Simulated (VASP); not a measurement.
# SbAs (R3m) in VASP: single point with PBEsol

Aim: the single point of SbAs with PBEsol.

Program: VASP 6.6.1. These are calculated values, not measurements. Logs are shortened: lines on timing, memory, paths and dates and some standing lists are left out, and cuts for length are marked.

### 1 The cell of the first run

It takes space group R3m (No. 160, trigonal). The conventional cell has a = 4.065 Å, b = 4.065 Å, c = 11.150 Å, α = 90.00°, β = 90.00°, γ = 120.00°. Within 3.6 Å of Sb (site symmetry 3m) lie 6 As at 2.73 to 3.30 Å. Within 3.6 Å of As (site symmetry 3m) lie 6 Sb at 2.73 to 3.30 Å.

### 2 Single point, PBEsol

The input, INCAR:

```
ALGO     = Normal         # electronic algorithm
EDIFF    = 1E-6           # SCF threshold, eV
ENCUT    = 500            # plane-wave cutoff, eV
GGA      = PS             # functional
GGA_COMPAT= False        
ISIF     = 2              # what is computed and relaxed
ISMEAR   = -1             # smearing method
LASPH    = True           # aspherical terms in the spheres
LCHARG   = True           # write CHGCAR
LELF     = True           # ELF
LREAL    = False          # projectors in reciprocal space
LVHAR    = True         
LWAVE    = False          # write WAVECAR
NBANDS   = 12             # bands
NELM     = 120            # most SCF steps
PREC     = Accurate       # precision mode
SIGMA    = 0.05           # smearing width, eV
```

The input, KPOINTS:

```
k-points
0
Gamma
  6 6 6
```

The input, POSCAR:

```
SbAs
1.0
    2.0327141200      1.1735880500      3.7165943000
   -2.0327141200      1.1735880500      3.7165943000
    0.0000000000     -2.3471760900      3.7165943000
Sb As
1 1
Direct
    0.2290984100      0.2290984100      0.2290984100
    0.7708995900      0.7708995900      0.7708995900
```

Potentials or basis: VASP PAW PBE potentials, release 64 (Sb, As).

The run is started by

```sh
$ cat potpaw_PBE.64/Sb/POTCAR potpaw_PBE.64/As/POTCAR > POTCAR
$ mpirun -np 1 vasp_std > vasp.out
```

OUTCAR:

```text
EDIFF = 1E-6
   ENCUT = 500
   GGA = PS
   ISIF = 2
   ISMEAR = -1
   LASPH = True
   LREAL = False
   NELM = 120
   PREC = Accurate

 ion  position               nearest neighbor table
   1  0.229  0.229  0.229-   2 2.73   2 2.73   2 2.73   2 3.30   2 3.30   2 3.30
   2  0.771  0.771  0.771-   1 2.73   1 2.73   1 2.73   1 3.30   1 3.30   1 3.30

  LATTYP: Found a trigonal (rhomboedric) cell.
 ALAT       =     4.3957148219
 COS(alpha) =     0.5723154256

  Lattice vectors:

 A1 = (   2.0327141200,   1.1735880500,   3.7165943000)
 A2 = (  -2.0327141200,   1.1735880500,   3.7165943000)
 A3 = (   0.0000000000,  -2.3471760900,   3.7165943000)

Analysis of symmetry for initial positions (statically):
=====================================================================
 Subroutine PRICEL returns:
 Original cell was already a primitive cell.

 Routine SETGRP: Setting up the symmetry group for a
 trigonal (rhombohedral) supercell.

 Subroutine GETGRP returns: Found  6 space group operations
 (whereof  6 operations were pure point group operations)
 out of a pool of 12 trial point group operations.

The static configuration has the point symmetry C_3v.

Analysis of symmetry for dynamics (positions and initial velocities):
=====================================================================
 Subroutine PRICEL returns:
 Original cell was already a primitive cell.

 Routine SETGRP: Setting up the symmetry group for a
 trigonal (rhombohedral) supercell.

 Subroutine GETGRP returns: Found  6 space group operations
 (whereof  6 operations were pure point group operations)
 out of a pool of 12 trial point group operations.

The dynamic configuration has the point symmetry C_3v.

 Subroutine INISYM returns: Found  6 space group operations
 (whereof  6 operations are pure point group operations),
 and found     1 'primitive' translations

----------------------------------------------------------------------------------------

                                     Primitive cell

  volume of cell :      53.1972

  direct lattice vectors                    reciprocal lattice vectors
     2.032714120  1.173588050  3.716594300     0.245976547  0.142014625  0.089687845
    -2.032714120  1.173588050  3.716594300    -0.245976547  0.142014625  0.089687845
     0.000000000 -2.347176090  3.716594300     0.000000000 -0.284029251  0.089687845

  length of vectors
     4.395714822  4.395714822  4.395714821     0.297853194  0.297853194  0.297853193

  position of ions in fractional coordinates (direct lattice)
     0.229098410  0.229098410  0.229098410
     0.770899590  0.770899590  0.770899590

  ion indices of the primitive-cell ions
   primitive index   ion index
                 1           1
                 2           2

----------------------------------------------------------------------------------------

 KPOINTS: k-points

Automatic generation of k-mesh.
 Grid dimensions read from file:
 generate k-points for:    6    6    6

 Generating k-lattice:

  Cartesian coordinates                     Fractional coordinates (reciprocal lattice)
     0.040996091  0.023669104  0.014947974     0.166666667  0.000000000  0.000000000
    -0.040996091  0.023669104  0.014947974     0.000000000  0.166666667  0.000000000
     0.000000000 -0.047338208  0.014947974     0.000000000  0.000000000  0.166666667

  Length of vectors
     0.049642199  0.049642199  0.049642199

  Shift w.r.t. Gamma in fractional coordinates (k-lattice)
     0.000000000  0.000000000  0.000000000

 Subroutine IBZKPT returns following result:
 ===========================================

 Found     32 irreducible k-points:

 Following reciprocal coordinates:
            Coordinates               Weight
  0.000000  0.000000  0.000000      1.000000
  0.166667  0.000000  0.000000      6.000000
  0.333333 -0.000000  0.000000      6.000000
  0.500000 -0.000000  0.000000      3.000000
  0.166667  0.166667  0.000000      6.000000
  0.333333  0.166667  0.000000     12.000000
[... 16 lines left out ...]
  0.500000  0.500000  0.166667      6.000000
 -0.333333  0.500000  0.166667     12.000000
 [... further k-points ...]
   k-points           NKPTS =     32   k-points in BZ     NKDIM =     32   number of bands    NBANDS=     12
   number of dos      NEDOS =    301   number of ions     NIONS =      2
   total plane-waves  NPLWV =  32768
   dimension x,y,z NGX =    32 NGY =   32 NGZ =   32
   dimension x,y,z NGXF=    64 NGYF=   64 NGZF=   64
   ions per type =               1   1
   NGX,Y,Z   is equivalent  to a cutoff of  12.10, 12.10, 12.10 a.u.
   NGXF,Y,Z  is equivalent  to a cutoff of  24.20, 24.20, 24.20 a.u.
 SYSTEM =  unknown system
   PREC   = accura    normal or accurate (medium, high low for compatibility)
   ISTART =      0    job   : 0-new  1-cont  2-samecut
   ICHARG =      2    charge: 1-file 2-atom 10-const
   ISPIN  =      1    spin polarized calculation?
   LNONCOLLINEAR =      F non collinear calculations
   LSORBIT =      F    spin-orbit coupling
   LASPH  =      T    aspherical Exc in radial PAW
   ENCUT  =  500.0 eV  36.75 Ry    6.06 a.u.   8.01  8.01  8.01*2*pi/ulx,y,z
   NELM   =    120;   NELMIN=  2; NELMDL= -5     # of ELM steps
   EDIFF  = 0.1E-05   stopping-criterion for ELM
   LREAL  =      F    real-space projection
   EDIFFG = 0.1E-04   stopping-criterion for IOM
   NSW    =      0    number of steps for IOM
   IBRION =     -1    ionic relax: 0-MD 1-quasi-New 2-CG
   NFREE  =      0    steps in history (QN), initial steepest desc. (CG)
   ISIF   =      2    stress and relaxation
   ISYM   =      2    0-nonsym 1-usesym 2-fastsym
   POTIM  = 0.5000    time-step for ionic-motion
   TEBEG  =    0.0;   TEEND  =   0.0 temperature during run
   PSTRESS=    0.0 pullay stress
   NELECT =      10.0000    total number of electrons
   NUPDOWN=      -1.0000    fix difference up-down
   EMIN   =  10.00;   EMAX   =-10.00  energy-range for DOS
   EFERMI =   0.00;   METHOD = LEGACY
   ISMEAR =    -1;   SIGMA  =   0.05  broadening in eV -4-tet -1-fermi 0-gaus
   EFERMI_NEDOS =   21; number of points for ismear=-14 and -15
   IALGO  =     38    algorithm
   IMIX   =      4    mixing-type and parameters
     AMIX     =   0.40;   BMIX     =  1.00
     AMIX_MAG =   1.60;   BMIX_MAG =  1.00
  volume/ion in A,a.u.               =      26.60       179.50
  Fermi-wavevector in a.u.,A,eV,Ry     =   0.937804  1.772192 11.966000  0.879476
  Thomas-Fermi vector in A             =   2.064952
   LORBIT       =      0    0 simple, 1 ext, 2 COOP (PROOUT), +10 PAW based schemes
   GGA     = PS    functional components
   LHFCALC =     F    Hartree Fock is set to
   AEXX    =    0.0000 exact exchange contribution
   IVDW    =     0    specifies the selected vdW correction
   LEPSILON=     F    determine dielectric tensor
   LRPA    =     F    only Hartree local field effects (RPA)
 non-spin polarized calculation
  energy-cutoff  :      500.00
  volume of cell :       53.20
 maximum number of plane-waves:      1394
   NGX = 15   NGY = 15   NGZ = 15

 number of electron      10.0000000 magnetization

 Free energy of the ion-electron system (eV)
  ---------------------------------------------------
  ext. energy  EPLUGINS =         0.00000000
  ---------------------------------------------------
  free energy    TOTEN  =        -9.69980808 eV

  energy without entropy =       -9.69746684  energy(sigma->0) =       -9.69863746

 E-fermi :   5.9633     XC(G=0):  -9.7345

 val. band max:        5.9546423642   @ k =   0.3333   0.1667   0.1667
 cond. band min:       6.4579627216   @ k =   0.5000  -0.0000   0.0000
 fundamental gap:      0.5033203574
 Fermi energy:         5.9633227320

 k-point     1 :       0.0000    0.0000    0.0000
  band No.  band energies     occupation
      1      -7.5682      2.00000
      2       0.5073      2.00000
      3       3.7764      2.00000
      4       4.2286      2.00000
      5       4.2286      2.00000
      6       7.8747      0.00000
      7       8.8684      0.00000
      8       8.8684      0.00000
      9      12.0248      0.00000
     10      12.0248      0.00000
     11      12.2331      0.00000
     12      13.5225      0.00000

 k-point     2 :       0.1667    0.0000    0.0000
  band No.  band energies     occupation
      1      -7.2509      2.00000
      2      -0.4952      2.00000
      3       3.7748      2.00000
      4       4.0714      2.00000
      5       4.3935      2.00000
      6       7.8049      0.00000
      7       8.2368      0.00000
      8       8.4006      0.00000
      9      11.1020      0.00000
     10      11.6884      0.00000
     11      12.2036      0.00000
     12      15.3723      0.00000

 k-point     3 :       0.3333   -0.0000    0.0000
  band No.  band energies     occupation
      1      -6.3434      2.00000
      2      -2.4462      2.00000
      3       3.6569      2.00000
      4       3.8181      2.00000
      5       4.9882      2.00000
      6       6.6433      0.00000
      7       7.1114      0.00000
      8       7.5091      0.00000
      9      11.9999      0.00000
     10      13.0597      0.00000
     11      13.9352      0.00000
     12      16.9611      0.00000
[... 286 lines left out ...]
 k-point    23 :       0.5000    0.5000    0.1667
  band No.  band energies     occupation
      1      -5.6613      2.00000
      2      -2.4895      2.00000
      3       0.7035      2.00000
      4       2.7010      2.00000
      5       3.1776      2.00000
      6       8.1843      0.00000
      7      10.0387      0.00000
      8      11.3113      0.00000
      9      11.6702      0.00000
     10      15.7839      0.00000
     11      16.0408      0.00000
     12      16.4713      0.00000

 k-point    24 :      -0.3333    0.5000    0.1667
  band No.  band energies     occupation
      1      -5.1217      2.00000
      2      -3.0072      2.00000
      3       0.6099      2.00000
      4       1.5199      2.00000
      5       4.0989      2.00000
      6       8.0711      0.00000
      7       9.5230      0.00000
      8      11.6794      0.00000
      9      12.1128      0.00000
     10      13.8489      0.00000
     11      16.3384      0.00000
     12      17.4497      0.00000

 [... further k-points ...]

------------------------ aborting loop because EDIFF is reached ----------------------------------------

  FORCE on cell =-STRESS in cart. coord.  units (eV):
  Direction    XX          YY          ZZ          XY          YZ          ZX
  --------------------------------------------------------------------------------------
  -------------------------------------------------------------------------------------
  Total       -0.4339469     -0.4339469     -0.7680128      0.0000000     -0.0000000      0.0000000
  in kB      -13.0694933    -13.0694934    -23.1307988      0.0000000     -0.0000000      0.0000000
  external PRESSURE =     -16.4232618 kB  Pullay stress =       0.0000000 kB

 VOLUME and BASIS-vectors are now :
 -----------------------------------------------------------------------------
  energy-cutoff  :      500.00
  volume of cell :       53.20
      direct lattice vectors                 reciprocal lattice vectors
     2.032714120  1.173588050  3.716594300     0.245976547  0.142014625  0.089687845
    -2.032714120  1.173588050  3.716594300    -0.245976547  0.142014625  0.089687845
     0.000000000 -2.347176090  3.716594300     0.000000000 -0.284029251  0.089687845

 POSITION                                       TOTAL-FORCE (eV/Angst)
 -----------------------------------------------------------------------------------
      0.00000      0.00000      2.55440         0.000000      0.000000      0.102682
      0.00000      0.00000      8.59536         0.000000     -0.000000     -0.102682
 -----------------------------------------------------------------------------------
    total drift:                                0.000000      0.000000      0.000273

  FREE ENERGIE OF THE ION-ELECTRON SYSTEM (eV)
  ---------------------------------------------------
  free  energy   TOTEN  =        -9.6998080768 eV

  energy  without entropy=       -9.6974668387  energy(sigma->0) =       -9.69863746
```

Wall time 15 s (1 thread of Intel Xeon 8259CL, shared host); peak memory 0.18 GiB.

Results:

```
Free energy            : -9.6998 eV
Pressure               : -1.6 GPa
Largest force          : 0.103 eV/Å
Band gap on the k mesh : zero (bands 5 and 6 overlap by 0.11 eV)
```

Forces on the atoms (eV/Å):
```
Sb   0.000  0.000  0.103
As   0.000  0.000 -0.103
```

Stress tensor (GPa, compression positive):
```
-1.31  0.00  0.00
 0.00 -1.31  0.00
 0.00  0.00 -2.31
```

Caveat: semilocal functionals underestimate gaps, and a narrow one can read as zero; the PAW data sets were made with another functional, which shifts forces and pressure a little; spin-orbit coupling is left out, which moves the levels of the heavy elements.

The gap in the log of VASP goes by the Fermi energy; the results here count the filled bands.